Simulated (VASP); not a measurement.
# ZrGe2S in VASP: further runs, part 2 of 2

VASP 6.6.1. Earlier steps stand in the parts before.

## 3. Single point, PBE

Input file INCAR:

```
PREC = Accurate ; ENCUT = 900
EDIFF = 1E-7 ; ISMEAR = -1
SIGMA = 0.05 ; LREAL = False
LASPH = True ; NELM = 80
ALGO = Normal ; ISIF = 2
LWAVE = False ; LCHARG = False
LDIPOL = True ; IDIPOL = 3
DIPOL = 0.5 0.5 0.500 ; GGA = PE
```

Input file KPOINTS:

```
regular mesh
0
Gamma
  5 5 1
```

Input file POSCAR:

```
ZrGe2S
1.0
    3.6260000000      0.0000000000      0.0000000000
    0.0000000000      3.6260000000      0.0000000000
    0.0000000000      0.0000000000     23.0190000000
Ge Zr S
4 2 2
Direct
    0.0000000000      0.0000000000      0.3258178027
    0.5000000000      0.5000000000      0.3258178027
    0.0000000000      0.0000000000      0.6741821973
    0.5000000000      0.5000000000      0.6741821973
    0.0000000000      0.5000000000      0.4219663756
    0.5000000000      0.0000000000      0.5780336244
    0.5000000000      0.0000000000      0.4574995439
    0.0000000000      0.5000000000      0.5425004561
```

Potentials or basis: VASP PAW PBE potentials, release 64 (Ge_d_GW, Zr_sv_GW, S_GW).

The run is started by

```console
cat potpaw_PBE.64/Ge_d_GW/POTCAR potpaw_PBE.64/Zr_sv_GW/POTCAR potpaw_PBE.64/S_GW/POTCAR > POTCAR
mpirun -np 1 vasp_std > vasp.out
```

OUTCAR:

```text
PREC = Accurate
   ENCUT = 900
   EDIFF = 1E-7
   ISMEAR = -1
   LREAL = False
   LASPH = True
   NELM = 80
   ISIF = 2
   GGA = PE

 ion  position               nearest neighbor table
   1  0.000  0.000  0.326-   2 2.56   2 2.56   2 2.56   2 2.56   5 2.86   5 2.86
   2  0.500  0.500  0.326-   1 2.56   1 2.56   1 2.56   1 2.56   5 2.86   5 2.86
   3  0.000  0.000  0.674-   4 2.56   4 2.56   4 2.56   4 2.56   6 2.86   6 2.86
   4  0.500  0.500  0.674-   3 2.56   3 2.56   3 2.56   3 2.56   6 2.86   6 2.86
   5  0.000  0.500  0.422-   1 2.86   2 2.86   1 2.86   2 2.86
   6  0.500  0.000  0.578-   3 2.86   4 2.86   4 2.86   3 2.86
   7  0.500  0.000  0.457-
   8  0.000  0.500  0.543-

  LATTYP: Found a simple tetragonal cell.
 ALAT       =     3.6260000000
 C/A-ratio  =     6.3483177055

  Lattice vectors:

 A1 = (   3.6260000000,   0.0000000000,   0.0000000000)
 A2 = (   0.0000000000,   3.6260000000,   0.0000000000)
 A3 = (   0.0000000000,   0.0000000000,  23.0190000000)

Analysis of symmetry for initial positions (statically):
=====================================================================
 Subroutine PRICEL returns:
 Original cell was already a primitive cell.

 Routine SETGRP: Setting up the symmetry group for a
 simple tetragonal supercell.

 Subroutine GETGRP returns: Found 16 space group operations
 (whereof  8 operations were pure point group operations)
 out of a pool of 16 trial point group operations.

The static configuration has the point symmetry D_2d.
 The point group associated with its full space group is D_4h.

Analysis of symmetry for dynamics (positions and initial velocities):
=====================================================================
 Subroutine PRICEL returns:
 Original cell was already a primitive cell.

 Routine SETGRP: Setting up the symmetry group for a
 simple tetragonal supercell.

 Subroutine GETGRP returns: Found 16 space group operations
[... 128 lines left out ...]
 non-spin polarized calculation
  energy-cutoff  :      900.00
  volume of cell :      302.65
 maximum number of plane-waves:     18612
 NGX is ok and might be reduce to    36
   NGX = 17   NGY = 17   NGZ =113

 dipolmoment           0.000000      0.000000      0.000000 electrons x Angstroem

 number of electron      91.9999991 magnetization

 dipolmoment           0.000000      0.000000     -0.000000 electrons x Angstroem

 Free energy of the ion-electron system (eV)
  ---------------------------------------------------
  ext. energy  EPLUGINS =         0.00000000
  ---------------------------------------------------
  free energy    TOTEN  =       -51.21132552 eV

  energy without entropy =      -51.15937720  energy(sigma->0) =      -51.18535136

 E-fermi :   0.4663     XC(G=0):  -6.0371

 val. band max:        0.4647256716   @ k =   0.4000   0.0000   0.0000
 cond. band min:       0.5464258117   @ k =   0.4000   0.2000   0.0000
 fundamental gap:      0.0817001401
 Fermi energy:         0.4662850574

 k-point     1 :       0.0000    0.0000    0.0000
  band No.  band energies     occupation
      1     -48.6209      2.00000
      2     -48.6193      2.00000
      3     -26.7453      2.00000
      4     -26.7004      2.00000
      5     -26.6144      2.00000
      6     -26.6144      2.00000
[... 337 lines left out ...]
     54       4.2629      0.00000
     55       5.3264      0.00000

------------------------ aborting loop because EDIFF is reached ----------------------------------------

 vacuum level on the upper side and lower side of the slab       (xc-potential included)        -0.080        -0.080

  FORCE on cell =-STRESS in cart. coord.  units (eV):
  Direction    XX          YY          ZZ          XY          YZ          ZX
  --------------------------------------------------------------------------------------
  -------------------------------------------------------------------------------------
  Total        2.1299821      2.1299821      3.4020212      0.0000000      0.0000000     -0.0000000
  in kB       11.2757255     11.2757255     18.0096613      0.0000000      0.0000000     -0.0000000
  external PRESSURE =      13.5203707 kB  Pullay stress =       0.0000000 kB

 VOLUME and BASIS-vectors are now :
 -----------------------------------------------------------------------------
  energy-cutoff  :      900.00
  volume of cell :      302.65
      direct lattice vectors                 reciprocal lattice vectors
     3.626000000  0.000000000  0.000000000     0.275785990  0.000000000  0.000000000
     0.000000000  3.626000000  0.000000000     0.000000000  0.275785990  0.000000000
     0.000000000  0.000000000 23.019000000     0.000000000  0.000000000  0.043442374

 POSITION                                       TOTAL-FORCE (eV/Angst)
 -----------------------------------------------------------------------------------
      0.00000      0.00000      7.50000        -0.000000     -0.000000     -0.521472
      1.81300      1.81300      7.50000         0.000000     -0.000000     -0.521472
      0.00000      0.00000     15.51900        -0.000000     -0.000000      0.521472
      1.81300      1.81300     15.51900        -0.000000      0.000000      0.521472
      0.00000      1.81300      9.71324        -0.000000     -0.000000      1.366544
      1.81300      0.00000     13.30576        -0.000000      0.000000     -1.366544
      1.81300      0.00000     10.53118         0.000000      0.000000     -0.010086
      0.00000      1.81300     12.48782        -0.000000     -0.000000      0.010086
 -----------------------------------------------------------------------------------
    total drift:                                0.000000     -0.000000      0.000000

  FREE ENERGIE OF THE ION-ELECTRON SYSTEM (eV)
  ---------------------------------------------------
  free  energy   TOTEN  =       -51.2113255208 eV

  energy  without entropy=      -51.1593771963  energy(sigma->0) =      -51.18535136

 vacuum level on the upper side and lower side of the slab         5.599         5.599
```

stdout:

```text
POSCAR found type information on POSCAR GeZrS
 POSCAR found :  3 types and       8 ions
 scaLAPACK will be used
 LDA part: xc-table for (Slater+PW92), standard interpolation
 POSCAR, INCAR and KPOINTS ok, starting setup
 FFT: planning ... GRIDC
 FFT: planning ... GRID_SOFT
 FFT: planning ... GRID
 WAVECAR not read
 entering main loop
```

Wall time 6.4 min (1 thread of Intel Xeon 6975P-C (Granite Rapids), shared host); peak memory 0.78 GiB.

Results:

| Property | Result |
| --- | --- |
| Free energy | -51.2113 eV |
| Largest force | 1.367 eV/Å |
| Band gap on the k mesh | none (metal or under the smearing width) |

Forces on the atoms (eV/Å):
```
Ge   0.000  0.000 -0.521
Ge   0.000  0.000 -0.521
Ge   0.000  0.000  0.521
Ge   0.000  0.000  0.521
Zr   0.000  0.000  1.367
Zr   0.000  0.000 -1.367
S    0.000  0.000 -0.010
S    0.000  0.000  0.010
```

Levels at points of the mesh, in eV from the Fermi level:
```csv
k point,band 43,band 44,band 45,band 46,band 47,band 48,band 49,band 50
"(0.00, 0.00, 0.00)",-1.60,-1.59,-1.59,-1.04,-0.22,0.09,1.50,1.60
```

## 4. Single point, PBE

INCAR is that of step 3.

KPOINTS is that of step 3.

POSCAR is that of step 3.

Potentials or basis: VASP PAW PBE potentials, release 64 (Ge_h, Zr_sv, S_h).

The run is started by

```console
cat potpaw_PBE.64/Ge_h/POTCAR potpaw_PBE.64/Zr_sv/POTCAR potpaw_PBE.64/S_h/POTCAR > POTCAR
mpirun -np 1 vasp_std > vasp.out
```

Wall time 4.4 min (1 thread of Intel Xeon 6975P-C (Granite Rapids), shared host); peak memory 0.74 GiB.

It converged, with:

| Quantity | Value |
| --- | --- |
| Free energy | -47.6646 eV |
| Largest force | 1.373 eV/Å |
| Band gap on the k mesh | none (metal or under the smearing width) |

Forces in eV/Å, atoms in the order of the input:
```
Ge   0.000  0.000 -0.527
Ge   0.000  0.000 -0.527
Ge   0.000  0.000  0.527
Ge   0.000  0.000  0.527
Zr   0.000  0.000  1.373
Zr   0.000  0.000 -1.373
S    0.000  0.000 -0.009
S    0.000  0.000  0.009
```

Levels at points of the mesh, in eV from the Fermi level:
| k point | band 44 | band 45 | band 46 | band 47 | band 48 | band 49 |
| --- | --- | --- | --- | --- | --- | --- |
| (0.00, 0.00, 0.00) | -1.59 | -1.59 | -1.04 | -0.22 | 0.09 | 1.50 |
